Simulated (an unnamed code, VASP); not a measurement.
# Cross-check of GdPtN between VASP and the unnamed code

Wanted: the spread between two codes on one cell, functional and k mesh. The cell is invented: As first built, before any earlier steps moved the atoms (in the runner's words): it takes the GdPPt structure with some of its atoms replaced by other elements, volume scaled by an estimate. It may not be a known or stable phase. The cell is taken from a series of VASP runs on this material, whose earlier steps may have relaxed, scaled or displaced it; both programs get it as it stands.

Main program and level: unnamed code; plane waves, with VASP 6.6.1 beside it; band structure at r2SCAN, DFT+U and single point at r2SCAN, DFT+U.

## 1. The starting structure

The structure is hexagonal, space group P-6m2 (No. 187). Conventional cell: a = 3.876 Å, b = 3.876 Å, c = 3.540 Å, α = 90.00°, β = 90.00°, γ = 120.00°. Nearest to Pt lie 3 N at 2.24 Å. Gd has 6 Pt at 2.85 Å and 6 N at 2.85 Å nearest. N has 3 Pt at 2.24 Å and 6 Gd at 2.85 Å nearest. As first built, before any earlier steps moved the atoms (in the runner's words): sites of the GdPPt structure (space group 187) filled with other elements, volume scaled by an estimate. Farther neighbours and most contacts between anions are not listed.

As a file:

```
Pt Gd N
1.0
     3.87586    0.00000    0.00000
    -1.93793    3.35659    0.00000
     0.00000    0.00000    3.53975
Pt Gd N
1 1 1
Cartesian
  0.0000 2.2377 1.7699
  0.0000 0.0000 0.0000
  1.9379 1.1189 1.7699
```

## 2. VASP: band structure, r2SCAN, DFT+U

With cell and atoms fixed, the geometry can't cause a difference; cores, projectors, grids and the points listed under the comparison can.

Lines of VASP's logs that name or quote its potential files are left out.

Input file INCAR:

```
SYSTEM = GdPtN
PREC = Accurate
ENCUT = 520
EDIFF = 1E-06
NELM = 100
ISMEAR = 0
SIGMA = 0.05
LREAL = .FALSE.
ALGO = Normal
METAGGA = R2SCAN
LASPH = .TRUE.
NBANDS = 31
ISPIN = 2
MAGMOM = -0.04 6.858 -0.077
LDAU = .TRUE.
LDAUTYPE = 2
LDAUL = 2 3 -1
LDAUU = 5.3 4 0
LDAUJ = 0 0 0
LDAUPRINT = 1
LMAXMIX = 6
LORBIT = 11
LWAVE = .FALSE.
LCHARG = .FALSE.
```

Input file POSCAR:

```
GdPtN
1.0
    3.8758569733      0.0000000098      0.0000000000
   -1.9379279696      3.3565902311      0.0000000000
    0.0000000000      0.0000000000      3.5397518061
Pt Gd N
1 1 1
Direct
    0.3333333300      0.6666666700      0.5000000000
    0.0000000000      0.0000000000      0.0000000000
    0.6666666700      0.3333333300      0.5000000000
```

Input file KPOINTS:

```
Automatic mesh
0
Gamma
7 7 6
0 0 0
```

Input file KPOINTS_OPT:

```
Line mode
16
Line-mode
Reciprocal
  0.00000000   0.00000000   0.00000000 GAMMA
  0.50000000   0.00000000   0.00000000 M

  0.50000000   0.00000000   0.00000000 M
  0.33333333   0.33333333   0.00000000 K

  0.33333333   0.33333333   0.00000000 K
  0.00000000   0.00000000   0.00000000 GAMMA

  0.00000000   0.00000000   0.00000000 GAMMA
  0.00000000   0.00000000   0.50000000 A

  0.00000000   0.00000000   0.50000000 A
  0.50000000   0.00000000   0.50000000 L

  0.50000000   0.00000000   0.50000000 L
  0.33333333   0.33333333   0.50000000 H

  0.33333333   0.33333333   0.50000000 H
  0.00000000   0.00000000   0.50000000 A

  0.50000000   0.00000000   0.50000000 L
  0.50000000   0.00000000   0.00000000 M

  0.33333333   0.33333333   0.00000000 K
  0.33333333   0.33333333   0.50000000 H
```

The projector-augmented-wave data sets are Pt, Gd and N (PBE family, release 64).

Command:

```sh
mpirun -np 1 vasp_std
```

Numbers of over 12 decimals in the logs are rounded to 6 here.

The program printed:

```text
[banner, memory and clock lines left out]
running    1 mpi-ranks, on    1 nodes
 distrk:  each k-point on    1 cores,    1 groups
 distr:  one band on    1 cores,    1 groups

 POSCAR found type information on POSCAR PtGdN
 POSCAR found :  3 types and       3 ions
|                                                                             |
|               ----> ADVICE to this user running VASP <----                  |
|                                                                             |
|     You enforced a specific xc type in the INCAR file but a different       |
|     [... a line on the potential file left out ...]
|     I HOPE YOU KNOW WHAT YOU ARE DOING!                                     |
|                                                                             |

 LDA part: xc-table for (None), standard interpolation
 POSCAR, INCAR and KPOINTS ok, starting setup
 FFT: planning ... GRIDC
 FFT: planning ... GRID_SOFT
 FFT: planning ... GRID
 WAVECAR not read
 entering main loop
       N       E                     dE             d eps       ncg     rms          rms(c)
DAV:   1     0.145338941033E+03    0.14534E+03   -0.12775E+04  5920   0.547E+03
DAV:   2    -0.802586990239E+02   -0.22560E+03   -0.19141E+03  6247   0.589E+02
DAV:   3    -0.103727684652E+03   -0.23469E+02   -0.22963E+02  6256   0.127E+02
DAV:   4    -0.106287363640E+03   -0.25597E+01   -0.25371E+01  7493   0.253E+01
DAV:   5    -0.106458932241E+03   -0.17157E+00   -0.17142E+00  6331   0.853E+00    0.742E+01
DAV:   6    -0.990514033005E+02    0.74075E+01   -0.35212E+01  5388   0.245E+02    0.104E+02
DAV:   7    -0.997269259948E+02   -0.67552E+00   -0.31553E+00  5242   0.127E+01    0.897E+01
DAV:   8    -0.996076815839E+02    0.11924E+00   -0.13921E+00  6506   0.232E+01    0.466E+01
DAV:   9    -0.997396212742E+02   -0.13194E+00   -0.10470E+00  6420   0.223E+01    0.134E+01
DAV:  10    -0.997509100511E+02   -0.11289E-01   -0.17106E-01  6190   0.333E+00    0.899E+00
DAV:  11    -0.997438230227E+02    0.70870E-02   -0.29106E-02  6371   0.150E+00    0.657E+00
DAV:  12    -0.997408181589E+02    0.30049E-02   -0.60099E-03  6614   0.900E-01    0.569E+00
DAV:  13    -0.997429384830E+02   -0.21203E-02   -0.37413E-03  7325   0.689E-01    0.270E+00
DAV:  14    -0.997423195371E+02    0.61895E-03   -0.11801E-03  6572   0.336E-01    0.183E+00
DAV:  15    -0.997416800905E+02    0.63945E-03   -0.18185E-03  6821   0.569E-01    0.609E-01
DAV:  16    -0.997417040625E+02   -0.23972E-04   -0.41669E-04  6318   0.256E-01    0.251E-01
DAV:  17    -0.997417020996E+02    0.19629E-05   -0.34270E-05  6969   0.503E-02    0.119E-01
DAV:  18    -0.997417046791E+02   -0.25795E-05   -0.15171E-05  6753   0.346E-02    0.434E-02
DAV:  19    -0.997417048739E+02   -0.19478E-06   -0.19220E-06  4440   0.259E-02
   1 F= -.99741705E+02 E0= -.99740961E+02  d E =-.148703E-02  mag=     7.0959
 Start KPOINTS_OPT (optional k-point list driver)
k-point batch [1-32\144]
       N       E                     dE             ncg
DAV:   1     0.352771036121E+04   -0.20135E+05     5960
DAV:   2    -0.332781850319E+04   -0.68555E+04     6033
DAV:   3    -0.411829995453E+04   -0.79048E+03     5726
DAV:   4    -0.420004146182E+04   -0.81742E+02     7320
DAV:   5    -0.420606569159E+04   -0.60242E+01     5809
DAV:   6    -0.420667300581E+04   -0.60731E+00     6557
DAV:   7    -0.420669268141E+04   -0.19676E-01     5753
DAV:   8    -0.420669360400E+04   -0.92259E-03     6475
DAV:   9    -0.420669363242E+04   -0.28424E-04     5056
DAV:  10    -0.420669363369E+04   -0.12726E-05     3229
DAV:  11    -0.420669363406E+04   -0.36052E-06     2908
[...]
k-point batch [129-144\144]
       N       E                     dE             ncg
DAV:   1     0.199993381554E+05   -0.17275E+05     3024
DAV:   2     0.166496715202E+05   -0.33497E+04     3042
DAV:   3     0.162679019796E+05   -0.38177E+03     2902
DAV:   4     0.162266429520E+05   -0.41259E+02     3652
DAV:   5     0.162246894435E+05   -0.19535E+01     3026
DAV:   6     0.162244363944E+05   -0.25305E+00     3231
DAV:   7     0.162244298067E+05   -0.65877E-02     3033
DAV:   8     0.162244294002E+05   -0.40657E-03     3244
DAV:   9     0.162244293898E+05   -0.10350E-04     2571
DAV:  10     0.162244293893E+05   -0.49649E-06     1629
```

Parts of OUTCAR (step 2):

```text
ion  position               nearest neighbor table
   1  0.333  0.667  0.500-   3 2.24   3 2.24   3 2.24   2 2.85   2 2.85   2 2.85   2 2.85   2 2.85
                             2 2.85
   2  0.000  0.000  0.000-   1 2.85   1 2.85   1 2.85   1 2.85   1 2.85   1 2.85
   3  0.667  0.333  0.500-   1 2.24   1 2.24   1 2.24

  LATTYP: Found a hexagonal cell.
 ALAT       =     3.8758569733
 C/A-ratio  =     0.9132823606

 Subroutine GETGRP returns: Found 12 space group operations
 (whereof 12 operations were pure point group operations)

The static configuration has the point symmetry D_3h.

 Found     32 irreducible k-points:

   k-points           NKPTS =     32   k-points in BZ     NKDIM =     32   number of bands    NBANDS=     31

   dimension x,y,z NGX =    30 NGY =   30 NGZ =   28
   dimension x,y,z NGXF=    60 NGYF=   60 NGZF=   56

   ENCUT  =  520.0 eV  38.22 Ry    6.18 a.u.   7.21  7.21  6.58*2*pi/ulx,y,z

   NELECT =      33.0000    total number of electrons

 k-points in reciprocal lattice and weights: Automatic mesh
   0.00000000  0.00000000  0.00000000       0.003
   0.14285714  0.00000000  0.00000000       0.020
   0.28571429  0.00000000  0.00000000       0.020
   0.42857143  0.00000000  0.00000000       0.020
   0.14285714  0.14285714  0.00000000       0.020
   0.28571429  0.14285714  0.00000000       0.041
   0.42857143  0.14285714  0.00000000       0.020
   0.28571429  0.28571429  0.00000000       0.020
   0.00000000  0.00000000  0.16666667       0.007
[...]
0.42857143  0.14285714  0.50000000       0.020
   0.28571429  0.28571429  0.50000000       0.020

atom =   1  type =  1  l = 2

 onsite density matrix

spin component  1

  0.8726  0.0000 -0.0000 -0.0000  0.0000
  0.0000  0.9148  0.0000  0.0000 -0.0000
 -0.0000  0.0000  0.8197  0.0000 -0.0000
 -0.0000  0.0000  0.0000  0.9148 -0.0000
  0.0000 -0.0000 -0.0000 -0.0000  0.8726

spin component  2

  0.8903  0.0000 -0.0000 -0.0000  0.0000
  0.0000  0.9260 -0.0000  0.0000 -0.0000
 -0.0000 -0.0000  0.8389 -0.0000 -0.0000
 -0.0000  0.0000 -0.0000  0.9260  0.0000
  0.0000 -0.0000 -0.0000  0.0000  0.8903

 occupancies and eigenvectors

  o =  0.8197  v = -0.0000  0.0000 -1.0000  0.0000 -0.0000  0.0000  0.0000  0.0000  0.0000  0.0000      0.0000  0.0000  0.0000  0.0000  0.0000  0.0000  0.0000  0.0000  0.0000  0.0000
  o =  0.8389  v =  0.0000  0.0000  0.0000  0.0000  0.0000 -0.0000  0.0000 -1.0000 -0.0000 -0.0000      0.0000  0.0000  0.0000  0.0000  0.0000  0.0000  0.0000  0.0000  0.0000  0.0000
  o =  0.8726  v = -0.5693 -0.0000 -0.0000 -0.0000  0.8221  0.0000  0.0000  0.0000  0.0000  0.0000      0.0000  0.0000  0.0000  0.0000  0.0000  0.0000  0.0000  0.0000  0.0000  0.0000
  o =  0.8726  v = -0.8221  0.0000  0.0000 -0.0000 -0.5693  0.0000  0.0000  0.0000  0.0000  0.0000      0.0000  0.0000  0.0000  0.0000  0.0000  0.0000  0.0000  0.0000  0.0000  0.0000
  o =  0.8903  v =  0.0000  0.0000  0.0000  0.0000  0.0000 -0.5681  0.0000 -0.0000 -0.0000  0.8230      0.0000  0.0000  0.0000  0.0000  0.0000  0.0000  0.0000  0.0000  0.0000  0.0000
  o =  0.8903  v =  0.0000  0.0000  0.0000  0.0000  0.0000 -0.8230 -0.0000  0.0000 -0.0000 -0.5681      0.0000  0.0000  0.0000  0.0000  0.0000  0.0000  0.0000  0.0000  0.0000  0.0000
  o =  0.9148  v =  0.0000  0.8859  0.0000 -0.4638  0.0000  0.0000  0.0000  0.0000  0.0000  0.0000      0.0000  0.0000  0.0000  0.0000  0.0000  0.0000  0.0000  0.0000  0.0000  0.0000
  o =  0.9148  v = -0.0000  0.4638  0.0000  0.8859  0.0000  0.0000  0.0000  0.0000  0.0000  0.0000      0.0000  0.0000  0.0000  0.0000  0.0000  0.0000  0.0000  0.0000  0.0000  0.0000
  o =  0.9260  v =  0.0000  0.0000  0.0000  0.0000  0.0000  0.0000  0.8859  0.0000 -0.4638 -0.0000      0.0000  0.0000  0.0000  0.0000  0.0000  0.0000  0.0000  0.0000  0.0000  0.0000
[...]
o =  0.0102  v =  0.0000  0.0000  0.0000  0.0000  0.0000  0.0000  0.0000 -0.0000  0.9935 -0.0000 -0.0000 -0.0000 -0.1141 -0.0000      0.0000  0.0000  0.0000  0.0000  0.0000  0.0000  0.0000  0.0000  0.0000  0.0000  0.0000  0.0000  0.0000  0.0000
  o =  0.0102  v =  0.0000  0.0000  0.0000  0.0000  0.0000  0.0000  0.0000 -0.0000  0.1141 -0.0000 -0.0000 -0.0000  0.9935  0.0000      0.0000  0.0000  0.0000  0.0000  0.0000  0.0000  0.0000  0.0000  0.0000  0.0000  0.0000  0.0000  0.0000  0.0000
  o =  0.9914  v =  0.0000  0.0000  0.0001 -0.0000 -0.0001 -0.0000 -1.0000  0.0000  0.0000  0.0000  0.0000  0.0000  0.0000  0.0000      0.0000  0.0000  0.0000  0.0000  0.0000  0.0000  0.0000  0.0000  0.0000  0.0000  0.0000  0.0000  0.0000  0.0000
  o =  0.9915  v =  0.0000  0.0001  0.0000  1.0000 -0.0000  0.0001 -0.0000  0.0000  0.0000  0.0000  0.0000  0.0000  0.0000  0.0000      0.0000  0.0000  0.0000  0.0000  0.0000  0.0000  0.0000  0.0000  0.0000  0.0000  0.0000  0.0000  0.0000  0.0000
  o =  0.9917  v =  1.0000 -0.0000  0.0001 -0.0000  0.0002  0.0000  0.0000  0.0000  0.0000  0.0000  0.0000  0.0000  0.0000  0.0000      0.0000  0.0000  0.0000  0.0000  0.0000  0.0000  0.0000  0.0000  0.0000  0.0000  0.0000  0.0000  0.0000  0.0000
  o =  0.9924  v =  0.0000 -0.0000 -0.8859  0.0000  0.4638  0.0000 -0.0002  0.0000  0.0000  0.0000  0.0000  0.0000  0.0000  0.0000      0.0000  0.0000  0.0000  0.0000  0.0000  0.0000  0.0000  0.0000  0.0000  0.0000  0.0000  0.0000  0.0000  0.0000
  o =  0.9924  v = -0.0002  0.0000  0.4638  0.0000  0.8859 -0.0000 -0.0000  0.0000  0.0000  0.0000  0.0000  0.0000  0.0000  0.0000      0.0000  0.0000  0.0000  0.0000  0.0000  0.0000  0.0000  0.0000  0.0000  0.0000  0.0000  0.0000  0.0000  0.0000
  o =  0.9932  v = -0.0000 -0.5697  0.0000 -0.0000  0.0000  0.8219 -0.0000  0.0000  0.0000  0.0000  0.0000  0.0000  0.0000  0.0000      0.0000  0.0000  0.0000  0.0000  0.0000  0.0000  0.0000  0.0000  0.0000  0.0000  0.0000  0.0000  0.0000  0.0000
  o =  0.9932  v = -0.0000  0.8219 -0.0000 -0.0002 -0.0000  0.5697  0.0000  0.0000  0.0000  0.0000  0.0000  0.0000  0.0000  0.0000      0.0000  0.0000  0.0000  0.0000  0.0000  0.0000  0.0000  0.0000  0.0000  0.0000  0.0000  0.0000  0.0000  0.0000

 average (electrostatic) potential at core
       1 -71.4438       2 -45.8799       3 -65.0238

 E-fermi :   6.9233

 spin component 1
 k-point     1 :       0.0000    0.0000    0.0000
  band No.  band energies     occupation
    ...
     17       2.3280      1.00000
     18       5.0325      1.00000
     19       5.1071      1.00000
     20       6.7527      1.00000
     21       6.7528      1.00000
     22       9.1064      0.00000
     23      10.6556      0.00000
     24      10.6557      0.00000
     25      11.4545      0.00000
     26      11.4545      0.00000
    ...

 k-point     2 :       0.1429    0.0000    0.0000
  band No.  band energies     occupation
    ...
     17       2.2491      1.00000
     18       5.0794      1.00000
     19       5.3330      1.00000
     20       6.6613      1.00000
     21       6.7725      0.99999
     22       8.8564      0.00000
     23      10.5488      0.00000
     24      10.5809      0.00000
     25      11.6042      0.00000
     26      11.6902      0.00000
    ...

 k-point     3 :       0.2857    0.0000    0.0000
  band No.  band energies     occupation
    ...
     16       1.9320      1.00000
     17       2.0753      1.00000
     18       4.4343      1.00000
     19       5.3526      1.00000
     20       6.2211      1.00000
     21       7.6811      0.00000
     22       9.0853      0.00000
     23      10.3616      0.00000
     24      10.7343      0.00000
     25      11.5692      0.00000
    ...

 k-point     4 :       0.4286    0.0000    0.0000
  band No.  band energies     occupation
    ...
     16       1.6177      1.00000
     17       1.9383      1.00000
     18       3.0065      1.00000
     19       5.6136      1.00000
     20       5.8743      1.00000
     21       8.3802      0.00000
     22       9.8891      0.00000
     23      10.6457      0.00000
     24      10.8909      0.00000
     25      11.1997      0.00000
    ...

 k-point     5 :       0.1429    0.1429    0.0000
  band No.  band energies     occupation
    ...
     16       1.8567      1.00000
     17       2.3138      1.00000
     18       4.9911      1.00000
     19       5.2268      1.00000
     20       5.8824      1.00000
     21       7.7437      0.00000
     22       8.8822      0.00000
     23      10.1000      0.00000
     24      10.9544      0.00000
     25      11.3950      0.00000
    ...

 k-point     6 :       0.2857    0.1429    0.0000
  band No.  band energies     occupation
    ...
     16       1.6485      1.00000
     17       2.3339      1.00000
     18       3.5732      1.00000
     19       5.1727      1.00000
     20       5.7311      1.00000
     21       8.4832      0.00000
     22       9.7808      0.00000
     23       9.9681      0.00000
     24      10.6214      0.00000
     25      11.6819      0.00000
    ...

  Total        0.0641599      0.0641599      0.0021569      0.0000000      0.0000000      0.0000000
  in kB        2.2322109      2.2322104      0.0750416      0.0000003      0.0000000      0.0000000
  external PRESSURE =       1.5131543 kB  Pullay stress =       0.0000000 kB

  energy-cutoff  :      520.00
  volume of cell :       46.05
      direct lattice vectors                 reciprocal lattice vectors
     3.875856973  0.000000010  0.000000000     0.258007456  0.148960651  0.000000000
    -1.937927970  3.356590231  0.000000000    -0.000000001  0.297921381  0.000000000
     0.000000000  0.000000000  3.539751806     0.000000000  0.000000000  0.282505683

 POSITION                                       TOTAL-FORCE (eV/Angst)
 -----------------------------------------------------------------------------------
      0.00000      2.23773      1.76988        -0.000000      0.000000      0.000000
      0.00000      0.00000      0.00000         0.000000      0.000000      0.000000
      1.93793      1.11886      1.76988         0.000000     -0.000000      0.000000
 -----------------------------------------------------------------------------------
    total drift:                               -0.000007      0.000004      0.000000

  FREE ENERGIE OF THE ION-ELECTRON SYSTEM (eV)
  ---------------------------------------------------
  free  energy   TOTEN  =       -99.7417048739 eV

  energy  without entropy=      -99.7402178483  energy(sigma->0) =      -99.74096136

 total charge
# of ion       s       p       d       f       tot
--------------------------------------------------
    1        0.711   0.513   8.794   0.000  10.018
    2        2.038   5.655   0.531   6.984  15.208
    3        1.268   2.258   0.000   0.000   3.526
--------------------------------------------------
tot          4.017   8.426   9.325   6.984  28.752

 magnetization (x)
# of ion       s       p       d       f       tot
--------------------------------------------------
    1        0.003   0.034  -0.077   0.000  -0.040
    2       -0.007  -0.128   0.098   6.895   6.858
    3       -0.004  -0.073   0.000   0.000  -0.078
--------------------------------------------------
tot         -0.008  -0.168   0.021   6.895   6.740

[... 6 further parts left out ...]
```

The run ends at a pressure of 0.15 GPa.

[end of part 1 of 2]

[Lines on the potential files, build, host, timing and source positions are cut from VASP's logs without a mark.]

[Logs are printed without paths, hosts, clocks, repeated set-up lines and the standing remarks that a program may print on its own settings, such as how far it seeks lower states.]

[Hosts, paths, dates, database ids (printed as entryN), source tags and the programs' standing remarks are cut or masked in the printed files.]
